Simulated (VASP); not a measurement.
# HfOs (Pmmm) in VASP: single point with PBEsol

Aim: the single point of HfOs with PBEsol.

Everything below comes from runs of VASP 6.6.1. Logs are shortened: lines on timing, memory, paths and dates and some standing lists are left out, and cuts for length are marked.

### Step 1. The cell of the first run

Symmetry: Pmmm, No. 47, orthorhombic system. The conventional cell has a = 3.231 Å, b = 3.239 Å, c = 3.247 Å, α = 90.00°, β = 90.00°, γ = 90.00°. Within 3.7 Å of Hf (site symmetry mmm) lie 8 Os at 2.81 Å and 6 Hf at 3.23 to 3.25 Å. Os (site symmetry mmm) has 8 Hf at 2.81 Å and 6 Os at 3.23 to 3.25 Å within 3.7 Å.

### Step 2. Single point, PBEsol (strain +0.0025 x Voigt [1, -1, 0, 0, 0, 0])

Input file INCAR:

```
SYSTEM = HfOs
PREC = Accurate
ENCUT = 520
EDIFF = 1E-6
ISMEAR = 0
SIGMA = 0.15
LREAL = .False.
LASPH = .True.
NELM = 80
ALGO = Fast
ISIF = 2
LWAVE = .False.
LCHARG = .True.
GGA = PS
LELF = .True.
LVHAR = .True.
NBANDS = 16
```

Input file KPOINTS:

```
Automatic mesh
0
Gamma
  14 14 14
  0 0 0
```

Input file POSCAR:

```
HfOs
1.0
    3.2470975000      0.0000000000      0.0000000000
    0.0000000000      3.2309025000      0.0000000000
    0.0000000000      0.0000000000      3.2390000000
Hf Os
1 1
Direct
    0.0000000000      0.0000000000      0.0000000000
    0.5000000000      0.5000000000      0.5000000000
```

Potentials or basis: VASP PAW PBE potentials, release 64 (Hf_pv, Os).

On the command line:

```
$ cat potpaw_PBE.64/Hf_pv/POTCAR potpaw_PBE.64/Os/POTCAR > POTCAR
$ mpirun -np 1 vasp_std > vasp.out
```

OUTCAR:

```text
SYSTEM = HfOs
   PREC = Accurate
   ENCUT = 520
   EDIFF = 1E-6
   ISMEAR = 0
   LREAL = .False.
   LASPH = .True.
   NELM = 80
   ISIF = 2
   GGA = PS

 ion  position               nearest neighbor table
   1  0.000  0.000  0.000-   2 2.81   2 2.81   2 2.81   2 2.81   2 2.81   2 2.81   2 2.81   2 2.81

   2  0.500  0.500  0.500-   1 2.81   1 2.81   1 2.81   1 2.81   1 2.81   1 2.81   1 2.81   1 2.81

  LATTYP: Found a simple orthorhombic cell.
 ALAT       =     3.2309025000
 B/A-ratio  =     1.0025062657
 C/A-ratio  =     1.0050125313

  Lattice vectors:

 A1 = (   0.0000000000,   3.2309025000,   0.0000000000)
 A2 = (   0.0000000000,   0.0000000000,   3.2390000000)
 A3 = (   3.2470975000,   0.0000000000,   0.0000000000)

Analysis of symmetry for initial positions (statically):
=====================================================================
 Subroutine PRICEL returns:
 Original cell was already a primitive cell.

 Routine SETGRP: Setting up the symmetry group for a
 simple orthorhombic supercell.

 Subroutine GETGRP returns: Found  8 space group operations
 (whereof  8 operations were pure point group operations)
 out of a pool of  8 trial point group operations.

The static configuration has the point symmetry D_2h.

Analysis of symmetry for dynamics (positions and initial velocities):
=====================================================================
 Subroutine PRICEL returns:
 Original cell was already a primitive cell.

 Routine SETGRP: Setting up the symmetry group for a
 simple orthorhombic supercell.

 Subroutine GETGRP returns: Found  8 space group operations
 (whereof  8 operations were pure point group operations)
 out of a pool of  8 trial point group operations.

The dynamic configuration has the point symmetry D_2h.

 Subroutine INISYM returns: Found  8 space group operations
 (whereof  8 operations are pure point group operations),
 and found     1 'primitive' translations

----------------------------------------------------------------------------------------

                                     Primitive cell

  volume of cell :      33.9805

  direct lattice vectors                    reciprocal lattice vectors
     3.247097500  0.000000000  0.000000000     0.307967346  0.000000000  0.000000000
     0.000000000  3.230902500  0.000000000     0.000000000  0.309511042  0.000000000
     0.000000000  0.000000000  3.239000000     0.000000000  0.000000000  0.308737265

  length of vectors
     3.247097500  3.230902500  3.239000000     0.307967346  0.309511042  0.308737265

  position of ions in fractional coordinates (direct lattice)
[... 82 lines left out ...]
   NSW    =      0    number of steps for IOM
   IBRION =     -1    ionic relax: 0-MD 1-quasi-New 2-CG
   NFREE  =      0    steps in history (QN), initial steepest desc. (CG)
   ISIF   =      2    stress and relaxation
   ISYM   =      2    0-nonsym 1-usesym 2-fastsym
   POTIM  = 0.5000    time-step for ionic-motion
   TEBEG  =    0.0;   TEEND  =   0.0 temperature during run
   PSTRESS=    0.0 pullay stress
   NELECT =      18.0000    total number of electrons
   NUPDOWN=      -1.0000    fix difference up-down
   EMIN   =  10.00;   EMAX   =-10.00  energy-range for DOS
   EFERMI =   0.00;   METHOD = LEGACY
   ISMEAR =     0;   SIGMA  =   0.15  broadening in eV -4-tet -1-fermi 0-gaus
   EFERMI_NEDOS =   21; number of points for ismear=-14 and -15
   IALGO  =     68    algorithm
   IMIX   =      4    mixing-type and parameters
     AMIX     =   0.40;   BMIX     =  1.00
     AMIX_MAG =   1.60;   BMIX_MAG =  1.00
  volume/ion in A,a.u.               =      16.99       114.66
  Fermi-wavevector in a.u.,A,eV,Ry     =   1.324613  2.503155 23.872771  1.754599
  Thomas-Fermi vector in A             =   2.454135
   LORBIT       =      0    0 simple, 1 ext, 2 COOP (PROOUT), +10 PAW based schemes
   GGA     = PS    functional components
   LHFCALC =     F    Hartree Fock is set to
   AEXX    =    0.0000 exact exchange contribution
   IVDW    =     0    specifies the selected vdW correction
   LEPSILON=     F    determine dielectric tensor
   LRPA    =     F    only Hartree local field effects (RPA)
 non-spin polarized calculation
 RMM-DIIS sequential band-by-band and
 Gauss-broadening in eV      SIGMA  =   0.15
  energy-cutoff  :      520.00
  volume of cell :       33.98
 maximum number of plane-waves:       934
   NGX = 13   NGY = 13   NGZ = 13

 number of electron      18.0000002 magnetization

 Free energy of the ion-electron system (eV)
  ---------------------------------------------------
  ext. energy  EPLUGINS =         0.00000000
  ---------------------------------------------------
  free energy    TOTEN  =       -24.13965410 eV

  energy without entropy =      -24.13731282  energy(sigma->0) =      -24.13848346

 E-fermi :   6.9015     XC(G=0): -12.8725

 val. band max:        6.8631234138   @ k =   0.0000   0.5000   0.3571
 cond. band min:       6.9164369906   @ k =   0.5000   0.1429   0.4286
 fundamental gap:      0.0533135768
 Fermi energy:         6.9015302681

 k-point     1 :       0.0000    0.0000    0.0000
  band No.  band energies     occupation
      1     -23.3550      2.00000
      2     -23.3524      2.00000
      3     -23.3497      2.00000
      4      -2.0947      2.00000
      5       1.6097      2.00000
      6       1.6221      2.00000
[... 433 lines left out ...]
      3     -23.3295      2.00000
      4       1.8618      2.00000
      5       2.2942      2.00000
      6       3.5186      2.00000
[... 8 lines left out ...]
     15      13.1043      0.00000
     16      20.2445      0.00000

 [... further k-points ...]

------------------------ aborting loop because EDIFF is reached ----------------------------------------

  FORCE on cell =-STRESS in cart. coord.  units (eV):
  Direction    XX          YY          ZZ          XY          YZ          ZX
  --------------------------------------------------------------------------------------
  -------------------------------------------------------------------------------------
  Total       -1.0588262     -0.7416659     -0.9014554      0.0000000     -0.0000000      0.0000000
  in kB      -49.9235099    -34.9694447    -42.5035005      0.0000000     -0.0000000      0.0000000
  external PRESSURE =     -42.4654850 kB  Pullay stress =       0.0000000 kB

 VOLUME and BASIS-vectors are now :
 -----------------------------------------------------------------------------
  energy-cutoff  :      520.00
  volume of cell :       33.98
      direct lattice vectors                 reciprocal lattice vectors
     3.247097500  0.000000000  0.000000000     0.307967346  0.000000000  0.000000000
     0.000000000  3.230902500  0.000000000     0.000000000  0.309511042  0.000000000
     0.000000000  0.000000000  3.239000000     0.000000000  0.000000000  0.308737265

 POSITION                                       TOTAL-FORCE (eV/Angst)
 -----------------------------------------------------------------------------------
      0.00000      0.00000      0.00000         0.000000      0.000000      0.000000
      1.62355      1.61545      1.61950         0.000000      0.000000      0.000000
 -----------------------------------------------------------------------------------
    total drift:                               -0.000000      0.000000     -0.000000

  FREE ENERGIE OF THE ION-ELECTRON SYSTEM (eV)
  ---------------------------------------------------
  free  energy   TOTEN  =       -24.1396541032 eV

  energy  without entropy=      -24.1373128199  energy(sigma->0) =      -24.13848346
```

stdout:

```text
POSCAR found type information on POSCAR HfOs
 POSCAR found :  2 types and       2 ions
 scaLAPACK will be used
 -----------------------------------------------------------------------------
|                                                                             |
|                                                                             |
|     You enforced a specific xc type in the INCAR file but a different       |
|     I HOPE YOU KNOW WHAT YOU ARE DOING!                                     |
|                                                                             |
 -----------------------------------------------------------------------------

 LDA part: xc-table for (Slater+PW92), standard interpolation
 POSCAR, INCAR and KPOINTS ok, starting setup
 FFT: planning ... GRIDC
 FFT: planning ... GRID_SOFT
 FFT: planning ... GRID
 WAVECAR not read
 entering main loop
```

It took 3.3 min on 1 thread of Oxide Virtual Turin-like, shared host; peak memory 0.36 GiB.

What came out:

```
Free energy            : -24.1397 eV
Pressure               : -4.2 GPa
Band gap on the k mesh : zero (bands 9 and 10 overlap by 1.43 eV)
```

Stress tensor (GPa, compression positive):
```
-4.99  0.00  0.00
 0.00 -3.50  0.00
 0.00  0.00 -4.25
```

Levels at points of the mesh, in eV from the Fermi level:
| k point | band 5 | band 6 | band 7 | band 8 | band 9 | band 10 | band 11 | band 12 | band 13 | band 14 |
| --- | --- | --- | --- | --- | --- | --- | --- | --- | --- | --- |
| (0.00, 0.00, 0.00) | -5.29 | -5.28 | -1.56 | -1.53 | -1.50 | 2.51 | 2.57 | 6.11 | 6.11 | 6.12 |
| (0.50, 0.00, 0.00) | -4.49 | -3.55 | -1.72 | -1.70 | -0.92 | -0.61 | 1.04 | 1.41 | 1.44 | 4.20 |
| (0.00, 0.50, 0.00) | -4.45 | -3.54 | -1.74 | -1.72 | -0.89 | -0.64 | 1.14 | 1.36 | 1.39 | 4.17 |
| (0.50, 0.50, 0.00) | -5.55 | -3.31 | -3.31 | 0.55 | 0.73 | 0.90 | 0.90 | 3.33 | 6.15 | 6.42 |
| (0.00, 0.00, 0.50) | -4.47 | -3.55 | -1.74 | -1.70 | -0.91 | -0.62 | 1.09 | 1.37 | 1.43 | 4.18 |
| (0.50, 0.00, 0.50) | -5.56 | -3.28 | -3.28 | 0.54 | 0.69 | 0.88 | 0.88 | 3.28 | 6.12 | 6.43 |
| (0.00, 0.50, 0.50) | -5.55 | -3.34 | -3.34 | 0.58 | 0.76 | 0.91 | 0.91 | 3.38 | 6.17 | 6.43 |
| (0.50, 0.50, 0.50) | -3.14 | -3.13 | -2.03 | -2.01 | -1.99 | 0.64 | 0.68 | 4.23 | 6.35 | 6.39 |

Caveat: the cell differs from its parent crystal (strain +0.0025 x Voigt [1, -1, 0, 0, 0, 0]); the cell stands under tension; the PAW data sets were made with another functional, which shifts forces and pressure a little; spin-orbit coupling is left out, which moves the levels of the heavy elements.

The gap in the log of VASP goes by the Fermi energy; the results here count the filled bands.